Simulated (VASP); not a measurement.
From an unnamed-code input to VASP: RbIO3 (database structure)

Unnamed-code input

```yaml
crystal:
  lattice:
    - [3.201906106, 1.8486213522, 2.6360561161]
    - [-3.201906106, 1.8486213522, 2.6360561161]
    - [0.0, -3.6972427044, 2.6360561161]
  atoms:
    - { symbol: Rb, position: [0.513261541, 0.513261541, 0.513261541] }
    - { symbol: I, position: [0.0008915357, 0.0008915357, 0.0008915357] }
    - { symbol: O, position: [0.0369675186, 0.6036118861, 0.0369675186] }
    - { symbol: O, position: [0.0369675186, 0.0369675186, 0.6036118861] }
    - { symbol: O, position: [0.6036118861, 0.0369675186, 0.0369675186] }
kpoints:
  mp_grid: { grid: [6, 6, 6] }
  band_path:
    path:
      - [0.0, 0.0, 0.0]
      - [0.5, 0.5, 0.5]
      - [0.5054680987, 0.4945319013, 0.5]
      - [0.5, -0.4945319013, 0.4945319013]
      - [0.5, 0.0, 0.0]
      - [0.4972659506, -0.4972659506, 0.0]
      - [0.5027340494, 0.0, 0.4972659506]
      - [0.5, 0.0, 0.5]
    npoints: 1
hamiltonian:
  xc: pbe
scf:
  occupations: { method: fermi_dirac, width: 0.02 }
  n_extra_bands: 5
output:
  forces: true
  stress: true
  eigenvalues: true
```

Task: Which VASP files do the same job?

Result: 

INCAR

```
LASPH = .TRUE.
LWAVE = .FALSE.
LREAL = .FALSE.
LCHARG = .TRUE.
GGA = PE
NELM = 120
ISMEAR = -1
NBANDS = 25
SIGMA = 0.02
EDIFF = 1E-7
IBRION = -1
NSW = 0
PREC = Accurate
LELF = .TRUE.
ISIF = 2
ENCUT = 520
```

KPOINTS

```
KPOINTS created by Atomic Simulation Environment
0
Gamma
6 6 6
0 0 0
```

KPOINTS_OPT

```
special points
8
Reciprocal
0.0000000000 0.0000000000 0.0000000000 1
0.5000000000 0.5000000000 0.5000000000 1
0.5054680987 0.4945319013 0.5000000000 1
0.5000000000 -0.4945319013 0.4945319013 1
0.5000000000 0.0000000000 0.0000000000 1
0.4972659506 -0.4972659506 0.0000000000 1
0.5027340494 0.0000000000 0.4972659506 1
0.5000000000 0.0000000000 0.5000000000 1
```

POSCAR

```
Rb I  O
 1.0000000000000000
     3.2019061059655454    1.8486213521831345    2.6360561161495557
    -3.2019061059655454    1.8486213521831345    2.6360561161495557
     0.0000000000000000   -3.6972427044142075    2.6360561161159368
 Rb  I   O
   1   1   3
Cartesian
  0.0000000000000001 -0.0000000000246050  4.0589586730464546
  0.0000000000000000 -0.0000000000000427  0.0070504140129950
 -1.8143420600696827  1.0475108767724641  1.7860517112552712
  0.0000000000000000 -2.0950217535774094  1.7860517112362213
  1.8143420600696827  1.0475108767724641  1.7860517112552714
```

VASP ran with the recommended PBE PAW datasets (34 valence electrons in the cell). Other inputs would serve too.

|  | unnamed code | VASP |
| --- | --- | --- |
| gap between bands v and c | 2.89 eV | 2.87 eV |
| least direct gap | 2.89 eV | 2.87 eV |
| pressure | 3.5 GPa | 3.2 GPa |
| largest force | 0.83 eV/Å | 0.83 eV/Å |

Datasets and cutoffs are each program's own. VASP's cell holds 34 valence electrons and the unnamed code's 44. The unnamed code's stress includes a Pulay correction; VASP's doesn't.

The PBE single point behind this (5 atoms in its input) took 73 s of wall time on one MPI rank of Intel Xeon Platinum 8488C. Command: `mpirun -np 1 vasp_std`. The host was shared with other jobs, which can slow a run.
